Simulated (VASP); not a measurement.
LiCl (rock salt): the cohesive energy from VASP (plane waves, PAW) at several levels of theory. Atoms are spin-polarised in a large box without symmetry, with the spin fixed by Hund's rule, and may not be in the lowest state of each functional; no zero-point energy is added.

```csv
level,cohesive energy (eV/atom),error against measurement
LDA,3.83,+6.8 %
PBE,3.36,-6.5 %
PBEsol,3.55,-1.0 %
r2SCAN,3.51,-2.3 %
```

Measured: 3.59 eV/atom at 0 K (as given by Daniel Mejia-Rodriguez et al., Physical Review B (2018), arXiv:1807.09216; static lattice: zero-point vibration energy added).

The cell of the LDA run:

Space group Fm-3m (No. 225); a = 4.966 Å, b = 4.966 Å, c = 4.966 Å, α = 90.00°, β = 90.00°, γ = 90.00°

| atom | site | symmetry | x | y | z |
|---|---|---|---|---|---|
| Li | 4a | m-3m | 0.0000 | 0.0000 | 0.0000 |
| Cl | 4b | m-3m | 0.5000 | 0.5000 | 0.5000 |
(The calculation used a cell of 2 atoms; values per cell refer to that cell.)

Only levels that ran to the end are used. Left out are those held back, those with too coarse a band path, GW runs whose mesh misses a band edge, hybrids' fits of cells that aren't cubic and levels without matching references; a question may draw on a part of the rest.
